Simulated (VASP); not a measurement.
# MoRu3 (Fm-3m) in VASP: a series of runs, part 2 of 2

VASP 6.6.1.

**3. Single point, PBE**

This run uses another cell than the first one, of 14.59 Å³/atom.

Input file INCAR:

```
SYSTEM = MoRu3
PREC = Accurate ; ENCUT = 500
EDIFF = 1E-6 ; ISMEAR = 0
SIGMA = 0.1 ; LREAL = .False.
LASPH = .True. ; NELM = 120
ALGO = Normal ; ISIF = 2
LWAVE = .False. ; LCHARG = .False.
GGA = PE ; NBANDS = 36
GGA_COMPAT = .False.
```

Input file KPOINTS:

```
Automatic mesh
0
Gamma
  6 6 6
  0 0 0
```

Input file POSCAR:

```
MoRu3
1.0
    0.0000000000      3.0786851138      3.0786851138
    3.0786851138      0.0000000000      3.0786851138
    3.0786851138      3.0786851138      0.0000000000
Mo Ru
1 3
Direct
    0.5000000000      0.5000000000      0.5000000000
    0.7500000000      0.7500000000      0.7500000000
    0.2500000000      0.2500000000      0.2500000000
    0.0000000000      0.0000000000      0.0000000000
```

Potentials or basis: VASP PAW PBE potentials, release 64 (Mo_sv, Ru_pv).

Command:

```console
> cat potpaw_PBE.64/Mo_sv/POTCAR potpaw_PBE.64/Ru_pv/POTCAR > POTCAR
> mpirun -np 1 vasp_std > vasp.out
```

OUTCAR:

```text
SYSTEM = MoRu3
   PREC = Accurate
   ENCUT = 500
   EDIFF = 1E-6
   ISMEAR = 0
   LREAL = .False.
   LASPH = .True.
   NELM = 120
   ISIF = 2
   GGA = PE

 ion  position               nearest neighbor table
   1  0.500  0.500  0.500-   3 2.67   3 2.67   3 2.67   2 2.67   2 2.67   2 2.67   3 2.67   2 2.67
                             4 3.08   4 3.08   4 3.08   4 3.08   4 3.08   4 3.08
   2  0.750  0.750  0.750-   1 2.67   1 2.67   1 2.67   4 2.67   4 2.67   4 2.67   4 2.67   1 2.67
                             3 3.08   3 3.08   3 3.08   3 3.08   3 3.08   3 3.08
   3  0.250  0.250  0.250-   4 2.67   4 2.67   4 2.67   1 2.67   1 2.67   1 2.67   4 2.67   1 2.67
                             2 3.08   2 3.08   2 3.08   2 3.08   2 3.08   2 3.08
   4  0.000  0.000  0.000-   2 2.67   2 2.67   2 2.67   3 2.67   3 2.67   3 2.67   3 2.67   2 2.67
                             1 3.08   1 3.08   1 3.08   1 3.08   1 3.08   1 3.08

  LATTYP: Found a face centered cubic cell.
 ALAT       =     6.1573702276

  Lattice vectors:

 A1 = (   0.0000000000,   3.0786851138,   3.0786851138)
 A2 = (   3.0786851138,   0.0000000000,   3.0786851138)
 A3 = (   3.0786851138,   3.0786851138,   0.0000000000)

Analysis of symmetry for initial positions (statically):
=====================================================================
 Subroutine PRICEL returns:
 Original cell was already a primitive cell.

 Routine SETGRP: Setting up the symmetry group for a
 face centered cubic supercell.

 Subroutine GETGRP returns: Found 48 space group operations
 (whereof 48 operations were pure point group operations)
 out of a pool of 48 trial point group operations.

The static configuration has the point symmetry O_h .

Analysis of symmetry for dynamics (positions and initial velocities):
=====================================================================
 Subroutine PRICEL returns:
 Original cell was already a primitive cell.

 Routine SETGRP: Setting up the symmetry group for a
 face centered cubic supercell.

 Subroutine GETGRP returns: Found 48 space group operations
 (whereof 48 operations were pure point group operations)
 out of a pool of 48 trial point group operations.

The dynamic configuration has the point symmetry O_h .

 Subroutine INISYM returns: Found 48 space group operations
 (whereof 48 operations are pure point group operations),
 and found     1 'primitive' translations

----------------------------------------------------------------------------------------

                                     Primitive cell

  volume of cell :      58.3614

  direct lattice vectors                    reciprocal lattice vectors
     0.000000000  3.078685114  3.078685114    -0.162406996  0.162406996  0.162406996
     3.078685114  0.000000000  3.078685114     0.162406996 -0.162406996  0.162406996
     3.078685114  3.078685114  0.000000000     0.162406996  0.162406996 -0.162406996

  length of vectors
     4.353918242  4.353918242  4.353918242     0.281297168  0.281297168  0.281297168

  position of ions in fractional coordinates (direct lattice)
     0.500000000  0.500000000  0.500000000
     0.750000000  0.750000000  0.750000000
     0.250000000  0.250000000  0.250000000
     0.000000000  0.000000000  0.000000000

  ion indices of the primitive-cell ions
   primitive index   ion index
                 1           1
[... 27 lines left out ...]

 Found     16 irreducible k-points:

 Following reciprocal coordinates:
            Coordinates               Weight
  0.000000  0.000000  0.000000      1.000000
  0.166667  0.000000  0.000000      8.000000
  0.333333  0.000000  0.000000      8.000000
  0.500000  0.000000  0.000000      4.000000
  0.166667  0.166667  0.000000      6.000000
  0.333333  0.166667  0.000000     24.000000
[... 8 lines left out ...]
 -0.333333  0.333333  0.166667     24.000000
 -0.333333  0.500000  0.166667     12.000000
   k-points           NKPTS =     16   k-points in BZ     NKDIM =     16   number of bands    NBANDS=     36
   number of dos      NEDOS =    301   number of ions     NIONS =      4
   total plane-waves  NPLWV =  32768
   dimension x,y,z NGX =    32 NGY =   32 NGZ =   32
   dimension x,y,z NGXF=    64 NGYF=   64 NGZF=   64
   ions per type =               1   3
   NGX,Y,Z   is equivalent  to a cutoff of  12.22, 12.22, 12.22 a.u.
   NGXF,Y,Z  is equivalent  to a cutoff of  24.44, 24.44, 24.44 a.u.
 SYSTEM =  MoRu3
   PREC   = accura    normal or accurate (medium, high low for compatibility)
   ISTART =      0    job   : 0-new  1-cont  2-samecut
   ICHARG =      2    charge: 1-file 2-atom 10-const
   ISPIN  =      1    spin polarized calculation?
   LNONCOLLINEAR =      F non collinear calculations
   LSORBIT =      F    spin-orbit coupling
   LASPH  =      T    aspherical Exc in radial PAW
   ENCUT  =  500.0 eV  36.75 Ry    6.06 a.u.   7.94  7.94  7.94*2*pi/ulx,y,z
   NELM   =    120;   NELMIN=  2; NELMDL= -5     # of ELM steps
   EDIFF  = 0.1E-05   stopping-criterion for ELM
   LREAL  =      F    real-space projection
   EDIFFG = 0.1E-04   stopping-criterion for IOM
   NSW    =      0    number of steps for IOM
   IBRION =     -1    ionic relax: 0-MD 1-quasi-New 2-CG
   NFREE  =      0    steps in history (QN), initial steepest desc. (CG)
   ISIF   =      2    stress and relaxation
   ISYM   =      2    0-nonsym 1-usesym 2-fastsym
   POTIM  = 0.5000    time-step for ionic-motion
   TEBEG  =    0.0;   TEEND  =   0.0 temperature during run
   PSTRESS=    0.0 pullay stress
   NELECT =      56.0000    total number of electrons
   NUPDOWN=      -1.0000    fix difference up-down
   EMIN   =  10.00;   EMAX   =-10.00  energy-range for DOS
   EFERMI =   0.00;   METHOD = LEGACY
   ISMEAR =     0;   SIGMA  =   0.10  broadening in eV -4-tet -1-fermi 0-gaus
   EFERMI_NEDOS =   21; number of points for ismear=-14 and -15
   IALGO  =     38    algorithm
   IMIX   =      4    mixing-type and parameters
     AMIX     =   0.40;   BMIX     =  1.00
     AMIX_MAG =   1.60;   BMIX_MAG =  1.00
  volume/ion in A,a.u.               =      14.59        98.46
  Fermi-wavevector in a.u.,A,eV,Ry     =   1.614714  3.051367 35.474481  2.607301
  Thomas-Fermi vector in A             =   2.709578
   LORBIT       =      0    0 simple, 1 ext, 2 COOP (PROOUT), +10 PAW based schemes
   GGA     = PE    functional components
   LHFCALC =     F    Hartree Fock is set to
   AEXX    =    0.0000 exact exchange contribution
   IVDW    =     0    specifies the selected vdW correction
   LEPSILON=     F    determine dielectric tensor
   LRPA    =     F    only Hartree local field effects (RPA)
 non-spin polarized calculation
 Gauss-broadening in eV      SIGMA  =   0.10
  energy-cutoff  :      500.00
  volume of cell :       58.36
 maximum number of plane-waves:      1524
   NGX = 15   NGY = 15   NGZ = 15

 number of electron      55.9999982 magnetization

 Free energy of the ion-electron system (eV)
  ---------------------------------------------------
  ext. energy  EPLUGINS =         0.00000000
  ---------------------------------------------------
  free energy    TOTEN  =       -36.88133953 eV

  energy without entropy =      -36.82303704  energy(sigma->0) =      -36.85218828

 E-fermi :  12.2615     XC(G=0): -13.7002

 val. band max:       12.2549025571   @ k =   0.5000   0.3333   0.0000
 cond. band min:      12.2823209431   @ k =   0.5000   0.1667   0.0000
 fundamental gap:      0.0274183860
 Fermi energy:        12.2615212138

 k-point     1 :       0.0000    0.0000    0.0000
  band No.  band energies     occupation
      1     -49.0414      2.00000
      2     -30.7943      2.00000
      3     -30.7943      2.00000
      4     -30.7943      2.00000
      5     -30.7896      2.00000
      6     -30.7896      2.00000
[... 613 lines left out ...]
     35      14.7980      0.00000
     36      14.9596      0.00000

------------------------ aborting loop because EDIFF is reached ----------------------------------------

  FORCE on cell =-STRESS in cart. coord.  units (eV):
  Direction    XX          YY          ZZ          XY          YZ          ZX
  --------------------------------------------------------------------------------------
  -------------------------------------------------------------------------------------
  Total        0.1137380      0.1137380      0.1137380      0.0000000      0.0000000      0.0000000
  in kB        3.1224138      3.1224138      3.1224138      0.0000000      0.0000000      0.0000000
  external PRESSURE =       3.1224138 kB  Pullay stress =       0.0000000 kB

 VOLUME and BASIS-vectors are now :
 -----------------------------------------------------------------------------
  energy-cutoff  :      500.00
  volume of cell :       58.36
      direct lattice vectors                 reciprocal lattice vectors
     0.000000000  3.078685114  3.078685114    -0.162406996  0.162406996  0.162406996
     3.078685114  0.000000000  3.078685114     0.162406996 -0.162406996  0.162406996
     3.078685114  3.078685114  0.000000000     0.162406996  0.162406996 -0.162406996

 POSITION                                       TOTAL-FORCE (eV/Angst)
 -----------------------------------------------------------------------------------
      3.07869      3.07869      3.07869        -0.000000      0.000000     -0.000000
      4.61803      4.61803      4.61803         0.000000      0.000000      0.000000
      1.53934      1.53934      1.53934        -0.000000     -0.000000     -0.000000
      0.00000      0.00000      0.00000        -0.000000      0.000000     -0.000000
 -----------------------------------------------------------------------------------
    total drift:                                0.000000     -0.000000      0.000000

  FREE ENERGIE OF THE ION-ELECTRON SYSTEM (eV)
  ---------------------------------------------------
  free  energy   TOTEN  =       -36.8813395285 eV

  energy  without entropy=      -36.8230370410  energy(sigma->0) =      -36.85218828
```

stdout:

```text
POSCAR found type information on POSCAR MoRu
 POSCAR found :  2 types and       4 ions
 scaLAPACK will be used
 LDA part: xc-table for (Slater+PW92), standard interpolation
 POSCAR, INCAR and KPOINTS ok, starting setup
 FFT: planning ... GRIDC
 FFT: planning ... GRID_SOFT
 FFT: planning ... GRID
 WAVECAR not read
 entering main loop
```

Wall time 21 s (1 thread of Intel Xeon 8481C, shared host); peak memory 0.18 GiB.

What came out:

```yaml
Free_energy: -36.8813 eV
Pressure: 0.3 GPa
Band_gap_on_the_k_mesh: zero (bands 28 and 29 overlap by 0.79 eV)
```

The gap in the log of VASP goes by the Fermi energy; the results here count the filled bands.